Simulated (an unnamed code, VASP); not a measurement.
# WS2 (Tungstenite) in two plane-wave programs, part 2 of 2

One calculation is typed for both programs; each brings its own data sets. How far apart do they land? The cell is taken from a series of runs on this material, whose earlier steps may have relaxed, scaled, displaced or heated it; both programs get it as it stands.

VASP 6.6.1 and the unnamed code.

So far: Set-up; VASP: single point, r2SCAN, spin-orbit coupling.

## Step 3: unnamed code: single point, r2SCAN, spin-orbit coupling

Level of this step: the unnamed code beside VASP: Kohn-Sham DFT, plane waves, r2SCAN, spin-orbit coupling (unnamed code).

The unnamed code runs on its fully relativistic PAW (standard-fr) files.

The same cell, functional and mesh now go to the unnamed code, which takes its cutoff from its data sets.

input.yaml

```yaml
crystal:
  lattice:
    - [3.18, 0.0, 0.0]
    - [-1.59, 2.753960784, 0.0]
    - [0.0, 0.0, 12.5]
  atoms:
    - { symbol: W, position: [0.3333333333, 0.6666666667, 0.25] }
    - { symbol: W, position: [0.6666666667, 0.3333333333, 0.75] }
    - { symbol: S, position: [0.3333333333, 0.6666666667, 0.625] }
    - { symbol: S, position: [0.6666666667, 0.3333333333, 0.125] }
    - { symbol: S, position: [0.3333333333, 0.6666666667, 0.875] }
    - { symbol: S, position: [0.6666666667, 0.3333333333, 0.375] }
kpoints:
  mp_grid: { grid: [12, 12, 2] }
  band_path:
    path:
      - [0.0, 0.0, 0.0]
      - [0.5, 0.0, 0.0]
      - [0.33333333, 0.33333333, 0.0]
      - [0.0, 0.0, 0.5]
      - [0.5, 0.0, 0.5]
      - [0.33333333, 0.33333333, 0.5]
      - [0.1666666667, 0.1666666667, 0.0]
    npoints: 1
hamiltonian:
  xc: r2scan
scf:
  occupations: { method: fixed }
  n_extra_bands: 12
magnetization:
  noncollinear: true
  spin_orbit: true
output:
  eigenvalues: true
```

Started as:

```bash
> dft run input.yaml --threads 3 --pin off --max-ram 64512MiB --backend cuda --devices 1 --max-vram 24GiB --events-out ev --progress --plain --runs-dir out
```

Numbers of over 12 decimals in the logs are rounded to 6 here.

Log:

```text
scf.n_extra_bands = 12 over 52 filled bands (N_el = 52.0): the run solves 64 bands
GPUs: using 1 of 1 available (devices: 1).
Engine: dft, x86_64-unknown-linux-gnu
Pseudopotentials: kind: paw_fr
Pseudopotential: W, paw_fr, valence charge 14, recommended cutoff 500 eV (meta_gga), W.paw#standard-fr
Pseudopotential: S, paw_fr, valence charge 6, recommended cutoff 500 eV (meta_gga), S.paw#standard-fr
Functional definition: r2SCAN
  parameter k0 = 0.174
  parameter k1 = 0.065
  parameter a1 = 4.9479
  exchange = r2scan_x(k0 = k0, k1 = k1, a1 = a1)
  correlation = r2scan_c
non-collinear run that drives no moment, with spin-orbit: no starting moment large enough to seed its density (crystal.atoms[].spin), no starting occupations that ask for one, no magnetisation constraint and no magnetic field, so the semilocal B_xc is pinned to zero
device memory: the entry about to start is reckoned to put 5.1 GiB on a device that reports 65.1 GiB free (of which the cap on the GPU budget leaves the run 24.0 GiB)
GPU FFT provider: cuFFT
GPU libraries: cuBLAS 13.8.2, cuFFT 12.4.0, cuSOLVER 12.3.4
Crystal: 6 atoms, lattice volume = 109.470 Å³
Basis set: ecut = 500 eV, 2775 PW (Γ), exchange–correlation on 96×96×384 points (64 copies of the dense FFT grid, shifted against one another)
Bands: 64, of which v1, the nominal top of the filled ones, is band 52 counted from 1 (51 counted from 0)
Symmetry: 24 space group operations + 24 with time reversal
Magnetic group: BNS 194.264 (UNI 1494), of the structure as read, at distance tolerance 4.8e-5 Å
k-points: 38 of 288
Projection manifold: j_resolved (fully-relativistic pseudo-atomic orbitals)
Non-local potential: W, projectors of the file, l = 0: 3, l = 1: 4, l = 2: 4, l = 3: 2
Non-local potential: S, projectors of the file, l = 0: 2, l = 1: 4, l = 2: 4
PAW form: soft (Blöchl's): semilocal exchange-correlation on the pseudo side does not see the compensation charge
PAW frozen core: W, regenerated for the run's functional (the file was generated under x = pbe(κ = 0.804, μ = 0.219515), c = pbe(β = 0.066725))
PAW frozen core: S, regenerated for the run's functional (the file was generated under x = pbe(κ = 0.804, μ = 0.219515), c = pbe(β = 0.066725))
PAW one-centre angular grid: W, 590 points (default); XC on 160 Gauss nodes
PAW one-centre angular grid: S, 302 points (default); XC on 160 Gauss nodes
Initial density: superposition of atomic densities (chi_scale 0.1, normalization cell, long waves kept (reshape's long-wave potential 0.03 eV rms))
Initial wavefunctions: pseudopotential atomic-orbital guess
GPU buffer pool allocated for 55296 grid points (all kernels)
GPU transforms: local potential and band sums: pruned to the plane-wave sphere, on 24×24×96
Functional: x = r2scan, c = r2scan; τ floored in thin density (d = 2e-4 eV/Å³)
SCF iter   1: F=—  HF=-24373.750247 eV  |F-HF|=—  |Δ(HF+E_count)|=         —  Δρ=3.96e-2  dr2=2.46e0  dr2_τ=4.48e-2  dr2_m=0.00e0 (ungated)  ethr=3.10e-3  |M|=0.00e0 ∫|m|=0.00e0 μB  |m|>n=0.0e0 m-floor=0.0e0 τ_xc=0.0e0  β_m=0.30  ⟨swp⟩=5.0  Hψ=5330  notcnv=0  defer=228
preconditioner: auto → Resta (q_TF=auto, 2.410 Å⁻¹)  ε∞=6.7  [insulator: Δε(μ)=0.872 eV  Ē_g=8.940 eV  n_scr=26 (ndim 8)  ℏωp=21.3 eV  f_vac=0.004  ε∞_Penn≈6.7]
spin=Noncollinear: Resta preconditioning applied to the charge; magnetization (m_x, m_y, m_z) channels mix plain (no charge-response kernel on spin).
SCF iter   2: F=—  HF=-24373.757805 eV  |F-HF|=—  |Δ(HF+E_count)|=   7.56e-3  Δρ=3.06e-2  dr2=1.36e0  dr2_τ=4.13e-3  dr2_m=0.00e0 (ungated)  ethr=3.10e-3  |M|=0.00e0 ∫|m|=0.00e0 μB  |m|>n=0.0e0 m-floor=0.0e0 τ_xc=0.0e0  β_m=0.65  ⟨swp⟩=2.0  Hψ=1494  notcnv=0  defer=280
SCF iter   3: F=—  HF=-24373.600036 eV  |F-HF|=—  |Δ(HF+E_count)|=   1.58e-1  Δρ=7.03e-3  dr2=8.84e-2  dr2_τ=2.49e-3  dr2_m=0.00e0 (ungated)  ethr=2.61e-3  |M|=0.00e0 ∫|m|=0.00e0 μB  |m|>n=0.0e0 m-floor=0.0e0 τ_xc=0.0e0  β_m=0.64  ⟨swp⟩=2.6  Hψ=1952  notcnv=0  defer=268
SCF iter   4: F=—  HF=-24373.589063 eV  |F-HF|=—  |Δ(HF+E_count)|=   1.10e-2  Δρ=3.52e-3  dr2=1.47e-2  dr2_τ=1.04e-4  dr2_m=0.00e0 (ungated)  ethr=1.70e-4  |M|=0.00e0 ∫|m|=0.00e0 μB  |m|>n=0.0e0 m-floor=0.0e0 τ_xc=0.0e0  β_m=0.82  ⟨swp⟩=2.0  Hψ=1585  notcnv=0  defer=302
SCF iter   5: F=—  HF=-24373.590560 eV  |F-HF|=—  |Δ(HF+E_count)|=   1.50e-3  Δρ=1.32e-3  dr2=2.75e-3  dr2_τ=4.43e-5  dr2_m=0.00e0 (ungated)  ethr=2.82e-5  |M|=0.00e0 ∫|m|=0.00e0 μB  |m|>n=0.0e0 m-floor=0.0e0 τ_xc=0.0e0  β_m=0.87  ⟨swp⟩=2.2  Hψ=1946  notcnv=0  defer=304
SCF iter   6: F=—  HF=-24373.590062 eV  |F-HF|=—  |Δ(HF+E_count)|=   4.98e-4  Δρ=2.62e-4  dr2=9.01e-5  dr2_τ=4.39e-7  dr2_m=0.00e0 (ungated)  ethr=5.30e-6  |M|=0.00e0 ∫|m|=0.00e0 μB  |m|>n=0.0e0 m-floor=0.0e0 τ_xc=0.0e0  β_m=0.93  ⟨swp⟩=2.0  Hψ=1846  notcnv=0  defer=304
SCF iter   7: F=—  HF=-24373.590110 eV  |F-HF|=—  |Δ(HF+E_count)|=   4.73e-5  Δρ=4.42e-5  dr2=3.11e-6  dr2_τ=5.60e-8  dr2_m=0.00e0 (ungated)  ethr=1.73e-7  |M|=0.00e0 ∫|m|=0.00e0 μB  |m|>n=0.0e0 m-floor=0.0e0 τ_xc=0.0e0  β_m=0.97  ⟨swp⟩=2.0  Hψ=1789  notcnv=0  defer=266
SCF iter   8: F=-24373.590111 eV  HF=-24373.590111 eV  |F-HF|=4.37e-8  |Δ(HF+E_count)|=   1.65e-6  Δρ=7.79e-6  dr2=7.94e-8  dr2_τ=1.68e-9  dr2_m=0.00e0 (ungated)  ethr=1.92e-10  |M|=0.00e0 ∫|m|=0.00e0 μB  |m|>n=0.0e0 m-floor=0.0e0 τ_xc=0.0e0  ⟨swp⟩=9.6  Hψ=5663  notcnv=0
SCF 1 converged in 8 iterations: F = -24373.590111 eV  dr2 = 7.94e-8
  greatest PAW one-centre occupation: 0.999 electrons in one spin orbital (limit 2), on the W atom at site 1 (counted from 0), in its partial waves of l = 0
device memory: the entry about to start is reckoned to put 2.4 GiB on a device that reports 65.0 GiB free (of which the cap on the GPU budget leaves the run 24.0 GiB)
NSCF: frozen V_eff on 7 k-points
SCF converged after 8 iterations
Magnetization: |M| = 0.0000 μB,  M = (+0.0000, +0.0000, +0.0000) μB
Absolute magnetization: 0.0000 μB (∫|m|)
  site 0: m = (+0.0000, +0.0000, +0.0000) μB, |m| = 0.0000 μB  (R = 0.99 Å)
  site 1: m = (+0.0000, +0.0000, +0.0000) μB, |m| = 0.0000 μB  (R = 0.99 Å)
  site 2: m = (+0.0000, +0.0000, +0.0000) μB, |m| = 0.0000 μB  (R = 0.99 Å)
  site 3: m = (+0.0000, +0.0000, +0.0000) μB, |m| = 0.0000 μB  (R = 0.99 Å)
  site 4: m = (+0.0000, +0.0000, +0.0000) μB, |m| = 0.0000 μB  (R = 0.99 Å)
  site 5: m = (+0.0000, +0.0000, +0.0000) μB, |m| = 0.0000 μB  (R = 0.99 Å)
Free energy (F): -24373.590111 eV
Harris-Foulkes:  -24373.590111 eV  (|F-HF|=4.37e-8)
Internal energy: -24373.590111 eV  (E = F + TS)
E sigma→0 (E₀):  -24373.590111 eV
Fermi energy:    11.158220 eV
--- Per-component energies (eV) ---
  E_band       = -442.835986
  E_kinetic    = 1333.024775
  E_local      = -3638.102420  (includes V_loc(G=0)·N_el)
  E_nonlocal   = 105.730803
  E_hartree    = 1448.047272
  E_xc         = -866.244993
  E_vxc        = -899.881439  (∫ρ·V_xc dr)
  E_paw        = -19566.624315  (= ΣΔE_a)
  E_vpaw       = -284.193118  (= ΣTr[D̂ρ^β])
  E_aug_tail   = -0.000096  (compensation charges beyond the density's cutoff)
  E_vtau       = 44.483197  (kinetic-family band-sum trace: ∫τ·v_τ [+ j·A + Jᵃ·Aᵃ] dr)
  E_ewald      = -3187.763116
  E_core_change = -1.658022  (= ΣΔE_core)
  E_smearing   = -0.000000  (= −TS)
  E_closure    = 0.000000  (closes the sum)
  Σ components = -24373.590111   (vs F -24373.590111, Δ=0.00e0)
--- Band table (eV; the first three rows and the last of 38) ---
  k-point 0: bands = [... 48 lower, 10.0479, 10.0479, 11.1582, 11.1582, 13.4310, 13.4310, 13.4542, 13.4542, ... 8 higher]
  k-point 1: bands = [... 48 lower, 10.8333, 10.8333, 10.8333, 10.8333, 13.4602, 13.4602, 13.4602, 13.4602, ... 8 higher]
  k-point 2: bands = [... 48 lower, 10.0430, 10.0430, 10.9332, 10.9332, 13.3023, 13.3023, 13.3397, 13.3397, ... 8 higher]
  k-point 37: bands = [... 48 lower, 10.2251, 10.2251, 10.6628, 10.6628, 12.3539, 12.3539, 12.3830, 12.3830, ... 8 higher]
```

The job ended after 14 s (1 × NVIDIA H100 80GB HBM3 (shared by up to 3 runs) with 3 threads of AMD EPYC 7R13 (Zen 3), shared host; peak memory 1.2 GiB).

Reading the cycles: dr2 is the Hartree energy of the density residual (eV), the measure of convergence; HF is the Harris–Foulkes estimate of the energy, which meets the free energy F at convergence.

## Step 4: Differences

Known differences besides the potentials themselves: spin-orbit coupling enters by fully relativistic files in the unnamed code and inside the spheres in VASP; VASP keeps PBE cores, the unnamed code makes them for the functional; fixed occupations in the unnamed code, narrow Gaussian smearing in VASP; the data sets hold 52 valence electrons in the unnamed code (on its fully relativistic PAW (standard-fr) files) and 36 in VASP; the cutoff is 500 eV in the unnamed code and 580 eV in VASP. Total energies have different zeros and are not compared.

Both answers:

```csv
quantity,unnamed code,VASP,difference
gap on the k mesh (eV),1.103,1.120,-0.018
```

A gap on the mesh is an upper bound, since the band edges may lie between its points.

## Step 5: What came out

```yaml
difference_in_gap_on_the_k_mesh_single_point_r2scan_spin_orbit_coupling: -0.018 eV
```

What this shows: The difference in gap on the k mesh is -0.018 eV (single point, r2SCAN, spin-orbit coupling), within the 0.08 eV picked in this series as the mark of a large difference. The data sets hold unlike numbers of valence electrons (52 in the unnamed code and 36 in VASP), so part of the differences may come from the potentials. Such differences can come from data sets, numerical settings and the points named under the comparisons, not from the functional's error against experiment.

[Lines on the potential files, build, host, timing and source positions are cut from VASP's logs without a mark.]

[Logs are printed without paths, hosts, clocks, repeated set-up lines and the standing remarks that a program may print on its own settings, such as how far it seeks lower states.]

[Hosts, paths, dates, database ids (printed as entryN), source tags and the programs' standing remarks are cut or masked in the printed files.]

[VASP runs that did not converge can be left out without a line of their own.]
